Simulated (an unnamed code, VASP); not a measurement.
## CaF2 in two plane-wave programs

One calculation is typed for both programs; each brings its own data sets and cutoff. How far apart do they land? The cell is taken from a series of VASP runs on this material, whose earlier steps may have relaxed, scaled or displaced it; both programs get it as it stands.

Main program and level: unnamed code; plane waves, with VASP 6.6.1 beside it; zone-centre phonons at LDA.

**1. The starting structure**

Symmetry: Fm-3m, No. 225, cubic system. Conventional cell: a = 5.283 Å, b = 5.283 Å, c = 5.283 Å, α = 90.00°, β = 90.00°, γ = 90.00°. Nearest to Ca lie 8 F at 2.29 Å. Nearest to F lie 4 Ca at 2.29 Å. Farther neighbours and most contacts between anions are not listed.

Structure file:

```xyz
3
Lattice="0.0000 2.6414 2.6414 2.6414 0.0000 2.6414 2.6414 2.6414 0.0000" Properties=species:S:1:pos:R:3 pbc="T T T"
Ca    2.6414    2.6414    2.6414
F     3.9621    3.9621    3.9621
F     1.3207    1.3207    1.3207
```

**2. VASP: zone-centre phonons, LDA**

Second derivatives magnify differences that forces hide, and they need a tight electronic threshold.

Lines of VASP's logs that name or quote its potential files are left out.

The input, INCAR:

```
SYSTEM = CaF2
PREC = Accurate
ENCUT = 560
EDIFF = 1E-08
NELM = 100
ISMEAR = 0
SIGMA = 0.03
LREAL = .FALSE.
ALGO = Normal
GGA = CA
NBANDS = 18
LORBIT = 11
LWAVE = .FALSE.
LCHARG = .FALSE.
KPAR = 4
IBRION = 8
LEPSILON = .TRUE.
LPEAD = .TRUE.
ISIF = 2
```

The input, POSCAR:

```
CaF2
1.0
    0.0000000000      2.6414086006      2.6414086006
    2.6414086006      0.0000000000      2.6414086006
    2.6414086006      2.6414086006      0.0000000000
Ca F
1 2
Direct
    0.5000000000      0.5000000000      0.5000000000
    0.7500000000      0.7500000000      0.7500000000
    0.2500000000      0.2500000000      0.2500000000
```

The input, KPOINTS:

```
Automatic mesh
0
Gamma
14 14 14
0 0 0
```

The projector-augmented-wave data sets are Ca_sv and F (LDA family, release 64).

On the command line:

```bash
$ mpirun -np 4 vasp_std
```

Numbers of over 12 decimals in the logs are rounded to 6 here.

The log of the run:

```text
[banner, memory and clock lines left out]
running    4 mpi-ranks, on    1 nodes
 distrk:  each k-point on    1 cores,    4 groups
 distr:  one band on    1 cores,    1 groups

 POSCAR found type information on POSCAR CaF
 POSCAR found :  2 types and       3 ions
 LDA part: xc-table for (Slater(with rela. corr.)+CA(PZ))
 , standard interpolation
 POSCAR, INCAR and KPOINTS ok, starting setup
 FFT: planning ... GRIDC
 FFT: planning ... GRID_SOFT
 FFT: planning ... GRID
 WAVECAR not read
 entering main loop
       N       E                     dE             d eps       ncg     rms          rms(c)
DAV:   1     0.227749114861E+03    0.22775E+03   -0.14395E+04  3744   0.145E+03
DAV:   2    -0.687523386106E+01   -0.23462E+03   -0.22816E+03  4484   0.386E+02
DAV:   3    -0.197332256832E+02   -0.12858E+02   -0.12812E+02  4964   0.930E+01
DAV:   4    -0.202739325167E+02   -0.54071E+00   -0.54021E+00  5792   0.113E+01
DAV:   5    -0.202788136036E+02   -0.48811E-02   -0.48807E-02  4518   0.113E+00    0.770E+00
DAV:   6    -0.190577615955E+02    0.12211E+01   -0.52355E+00  3840   0.166E+01    0.300E+00
DAV:   7    -0.190149401831E+02    0.42821E-01   -0.15935E-01  4438   0.377E+00    0.164E+00
DAV:   8    -0.189942930599E+02    0.20647E-01   -0.30774E-02  4624   0.196E+00    0.173E-01
DAV:   9    -0.189946298711E+02   -0.33681E-03   -0.43007E-03  5032   0.529E-01    0.111E-01
DAV:  10    -0.189947609210E+02   -0.13105E-03   -0.37273E-04  4390   0.166E-01    0.263E-02
DAV:  11    -0.189947687755E+02   -0.78545E-05   -0.28297E-05  4268   0.578E-02    0.996E-03
DAV:  12    -0.189947680417E+02    0.73385E-06   -0.89963E-06  5976   0.277E-02    0.288E-03
DAV:  13    -0.189947681211E+02   -0.79383E-07   -0.74004E-07  4094   0.915E-03    0.157E-03
DAV:  14    -0.189947680845E+02    0.36601E-07   -0.21211E-07  4176   0.343E-03    0.221E-04
DAV:  15    -0.189947680846E+02   -0.10186E-09   -0.20550E-09  2148   0.536E-04
   1 F= -.18994768E+02 E0= -.18994768E+02  d E =-.311732E-22
 Linear response reoptimize wavefunctions to high precision
DAV:   1    -0.189947680844E+02    0.15370E-09   -0.69477E-10  3106   0.304E-04
DAV:   2    -0.189947680844E+02    0.63665E-11   -0.21523E-10  1944   0.114E-04
 Linear response to external field (no local field effect), progress :
  Direction:   1
       N       E                     dE             d eps       ncg     rms          rms(c)
RMM:   1    -0.150252797581E+00   -0.15025E+00   -0.19761E-01  4664   0.363E+00
RMM:   2    -0.152815523338E+00   -0.25627E-02   -0.24664E-02  4823   0.813E-01
RMM:   3    -0.154504199254E+00   -0.16887E-02   -0.64249E-03  5132   0.296E-01
RMM:   4    -0.154860158489E+00   -0.35596E-03   -0.95768E-04  5574   0.116E-01
RMM:   5    -0.154913420865E+00   -0.53262E-04   -0.20993E-04  5657   0.496E-02
RMM:   6    -0.154923936907E+00   -0.10516E-04   -0.33264E-05  5406   0.210E-02
RMM:   7    -0.154925883885E+00   -0.19470E-05   -0.86578E-06  5222   0.958E-03
RMM:   8    -0.154926311545E+00   -0.42766E-06   -0.91609E-06  4985   0.430E-03
RMM:   9    -0.154926395647E+00   -0.84102E-07   -0.52799E-06  4592   0.209E-03
RMM:  10    -0.154926414744E+00   -0.19097E-07   -0.23150E-06  4267   0.932E-04
RMM:  11    -0.154926418820E+00   -0.40756E-08   -0.10734E-06  4137   0.457E-04
RMM:  12    -0.154926419722E+00   -0.90246E-09   -0.50533E-07  3798   0.212E-04
RMM:  13    -0.154926419831E+00   -0.10926E-09   -0.26063E-07  3153   0.107E-04
RMM:  14    -0.154926419678E+00    0.15309E-09   -0.11297E-07  2240   0.643E-05
RMM:  15    -0.154926419619E+00    0.59462E-10   -0.51429E-08  1181   0.501E-05
 change of polarisation eV/A/(eV/A) component  1 :     0.310    -0.001     0.001
 dielectric tensor                  component  1 :     2.521    -0.007     0.003
 Linear response to external field (no local field effect), progress :
  Direction:   2
       N       E                     dE             d eps       ncg     rms          rms(c)
RMM:   1    -0.140716817117E+00   -0.14072E+00   -0.16501E-01  4590   0.363E+00
RMM:   2    -0.143146934854E+00   -0.24301E-02   -0.24534E-02  4707   0.829E-01
RMM:   3    -0.144782070986E+00   -0.16351E-02   -0.63876E-03  4990   0.290E-01
RMM:   4    -0.145137548545E+00   -0.35548E-03   -0.91381E-04  5522   0.112E-01
RMM:   5    -0.145188564772E+00   -0.51016E-04   -0.18513E-04  5618   0.468E-02
RMM:   6    -0.145198083087E+00   -0.95183E-05   -0.29446E-05  5384   0.195E-02
RMM:   7    -0.145199813316E+00   -0.17302E-05   -0.78101E-06  5220   0.878E-03
RMM:   8    -0.145200171296E+00   -0.35798E-06   -0.93457E-06  4992   0.393E-03
RMM:   9    -0.145200246032E+00   -0.74736E-07   -0.60380E-06  4520   0.191E-03
RMM:  10    -0.145200262885E+00   -0.16853E-07   -0.32471E-06  4145   0.845E-04
RMM:  11    -0.145200266464E+00   -0.35790E-08   -0.12451E-06  4073   0.415E-04
RMM:  12    -0.145200267213E+00   -0.74850E-09   -0.69880E-07  3735   0.192E-04
RMM:  13    -0.145200267510E+00   -0.29757E-09   -0.28418E-07  3075   0.993E-05
[...]
RMM:   2    -0.151061532039E+00   -0.22151E-02   -0.22711E-02 10877   0.791E-01    0.680E-01
RMM:   3    -0.143876145067E+00    0.71854E-02   -0.10441E-02 14089   0.703E-01    0.333E-01
RMM:   4    -0.146031656202E+00   -0.21555E-02   -0.41608E-03 15195   0.509E-01    0.101E-01
RMM:   5    -0.148538503486E+00   -0.25068E-02   -0.14117E-03 17287   0.219E-01    0.188E-02
[...]
RMM:  15    -0.148951951194E+00   -0.43943E-07   -0.10935E-07 13036   0.748E-05    0.806E-06
 change of polarisation eV/A/(eV/A) component  2 :    -0.000     0.281    -0.001
 dielectric tensor                  component  2 :    -0.001     2.380    -0.007
 Linear response to external field, progress :
  Direction:   3
       N       E                     dE             d eps       ncg     rms          rms(c)
RMM:   1    -0.148854827227E+00   -0.14885E+00   -0.19700E-01 10693   0.361E+00
RMM:   2    -0.151062510121E+00   -0.22077E-02   -0.22700E-02 10918   0.793E-01    0.680E-01
RMM:   3    -0.143873811791E+00    0.71887E-02   -0.10442E-02 14115   0.703E-01    0.333E-01
RMM:   4    -0.146029225628E+00   -0.21554E-02   -0.41466E-03 15210   0.509E-01    0.101E-01
RMM:   5    -0.148537032500E+00   -0.25078E-02   -0.14232E-03 17338   0.220E-01    0.189E-02
RMM:   6    -0.148822592941E+00   -0.28556E-03   -0.32026E-04 19862   0.799E-02    0.124E-02
RMM:   7    -0.148950973126E+00   -0.12838E-03   -0.48326E-05 19553   0.328E-02    0.234E-03
RMM:   8    -0.148941590465E+00    0.93827E-05   -0.15934E-05 20442   0.141E-02    0.180E-03
RMM:   9    -0.148946089649E+00   -0.44992E-05   -0.44273E-06 21110   0.602E-03    0.115E-03
RMM:  10    -0.148949812716E+00   -0.37231E-05   -0.24468E-06 20918   0.287E-03    0.247E-04
RMM:  11    -0.148951828349E+00   -0.20156E-05   -0.11284E-06 20851   0.129E-03    0.671E-05
RMM:  12    -0.148951704729E+00    0.12362E-06   -0.61377E-07 21244   0.613E-04    0.418E-05
RMM:  13    -0.148951996982E+00   -0.29225E-06   -0.33962E-07 19070   0.281E-04    0.187E-05
RMM:  14    -0.148951933785E+00    0.63197E-07   -0.17596E-07 16468   0.137E-04    0.200E-05
RMM:  15    -0.148951997438E+00   -0.63652E-07   -0.75716E-08 13164   0.751E-05    0.118E-05
RMM:  16    -0.148951915624E+00    0.81813E-07   -0.30383E-08 10732   0.536E-05    0.117E-05
RMM:  17    -0.148952047977E+00   -0.13235E-06   -0.63435E-09  9269   0.481E-05    0.113E-05
RMM:  18    -0.148952022689E+00    0.25289E-07   -0.26303E-09  8771   0.482E-05    0.181E-06
 change of polarisation eV/A/(eV/A) component  3 :    -0.001    -0.000     0.281
 dielectric tensor                  component  3 :    -0.004    -0.002     2.380
 Linear response DOF=           2
 Linear response progress:
  Degree of freedom:   1/  2
       N       E                     dE             d eps       ncg     rms          rms(c)
RMM:   1    -0.434036031410E+00   -0.43404E+00    0.30650E-01 10495   0.956E+00
RMM:   2    -0.402497655916E+00    0.31538E-01   -0.49691E-02 13672   0.200E+00    0.212E-01
RMM:   3    -0.403291656625E+00   -0.79400E-03   -0.20072E-02 18124   0.586E-01    0.154E-01
RMM:   4    -0.403596361907E+00   -0.30471E-03   -0.33491E-03 19839   0.246E-01    0.792E-02
RMM:   5    -0.403371227197E+00    0.22513E-03   -0.37844E-04 18932   0.111E-01    0.760E-03
RMM:   6    -0.403442334409E+00   -0.71107E-04   -0.16878E-04 20861   0.520E-02    0.106E-02
RMM:   7    -0.403431900494E+00    0.10434E-04   -0.31179E-05 21027   0.221E-02    0.751E-03
RMM:   8    -0.403403018965E+00    0.28882E-04   -0.13404E-05 20545   0.122E-02    0.288E-03
RMM:   9    -0.403390938520E+00    0.12080E-04   -0.58454E-06 20794   0.686E-03    0.902E-04
RMM:  10    -0.403389787973E+00    0.11505E-05   -0.99031E-06 21971   0.403E-03    0.888E-04
RMM:  11    -0.403385519344E+00    0.42686E-05   -0.73819E-06 19799   0.278E-03    0.167E-04
RMM:  12    -0.403385051627E+00    0.46772E-06   -0.77139E-06 21603   0.184E-03    0.679E-05
RMM:  13    -0.403385233822E+00   -0.18220E-06   -0.44751E-06 22482   0.124E-03    0.690E-05
RMM:  14    -0.403385070228E+00    0.16359E-06   -0.31153E-06 21428   0.921E-04    0.115E-04
[...]
RMM:  22    -0.403386555415E+00   -0.19263E-07   -0.39010E-07 18846   0.144E-04    0.904E-06
RMM:  23    -0.403386532497E+00    0.22918E-07   -0.28797E-07 17765   0.119E-04    0.151E-05
RMM:  24    -0.403386536201E+00   -0.37031E-08   -0.24876E-07 15623   0.963E-05    0.173E-05
RMM:  25    -0.403386539772E+00   -0.35712E-08   -0.18373E-07 13969   0.795E-05    0.188E-05
RMM:  26    -0.403386546970E+00   -0.71985E-08   -0.15778E-07 13668   0.659E-05    0.202E-05
RMM:  27    -0.403386548941E+00   -0.19710E-08   -0.11957E-07 13263   0.549E-05    0.213E-05
RMM:  28    -0.403386544411E+00    0.45306E-08   -0.10255E-07 12566   0.458E-05    0.231E-05
RMM:  29    -0.403386541776E+00    0.26349E-08   -0.77853E-08 11488   0.384E-05    0.237E-05
 first order change of Fermi-energy   0.32653E-01
 force on displaced ion       1 direction 1 :  -6.627   0.000   0.000
 Born effective charge ion    1 direction 1 :   2.385   0.000   0.000
 Linear response progress:
  Degree of freedom:   2/  2
       N       E                     dE             d eps       ncg     rms          rms(c)
RMM:   1    -0.536393557512E+00   -0.53639E+00    0.47859E-01 31151   0.451E+00
RMM:   2    -0.522295623739E+00    0.14098E-01   -0.13891E-02 25690   0.935E-01    0.915E-02
RMM:   3    -0.523617037995E+00   -0.13214E-02   -0.13927E-03 31530   0.208E-01    0.471E-02
RMM:   4    -0.525297875738E+00   -0.16808E-02   -0.61354E-04 30970   0.134E-01    0.100E-02
RMM:   5    -0.525445597642E+00   -0.14772E-03   -0.19425E-04 37180   0.506E-02    0.369E-03
RMM:   6    -0.525419991278E+00    0.25606E-04   -0.25605E-05 38415   0.193E-02    0.155E-03
RMM:   7    -0.525409554312E+00    0.10437E-04   -0.46240E-06 38488   0.791E-03    0.464E-04
RMM:   8    -0.525409914533E+00   -0.36022E-06   -0.78078E-07 39094   0.337E-03    0.963E-05
RMM:   9    -0.525410006162E+00   -0.91629E-07   -0.17164E-06 40026   0.147E-03    0.404E-05
RMM:  10    -0.525410006414E+00   -0.25194E-09    0.10460E-07 40798   0.685E-04    0.439E-05
RMM:  11    -0.525410151371E+00   -0.14496E-06   -0.32697E-07 39729   0.327E-04    0.184E-05
RMM:  12    -0.525409981157E+00    0.17021E-06   -0.14597E-07 40080   0.158E-04    0.526E-06
RMM:  13    -0.525410039178E+00   -0.58021E-07   -0.72021E-08 41803   0.770E-05    0.505E-06
RMM:  14    -0.525410082864E+00   -0.43686E-07   -0.94359E-09 40529   0.383E-05    0.809E-07
RMM:  15    -0.525410060553E+00    0.22311E-07    0.13026E-08 39799   0.207E-05    0.259E-06
RMM:  16    -0.525410069426E+00   -0.88726E-08    0.53704E-10 39520   0.123E-05    0.143E-06
 first order change of Fermi-energy   0.28301E-01
 force on displaced ion       2 direction 1 :  -6.155   0.000   0.000
 Born effective charge ion    2 direction 1 :  -1.192   0.000   0.000
 Born effective charges drift removed
 Linear response finished
```

(Continued in part 2 of 2.)

[Lines on the potential files, build, host, timing and source positions are cut from VASP's logs without a mark.]

[Logs are printed without paths, hosts, clocks, repeated set-up lines and the standing remarks that a program may print on its own settings, such as how far it seeks lower states.]

[Hosts, paths, dates, database ids (printed as entryN), source tags and the programs' standing remarks are cut or masked in the printed files.]
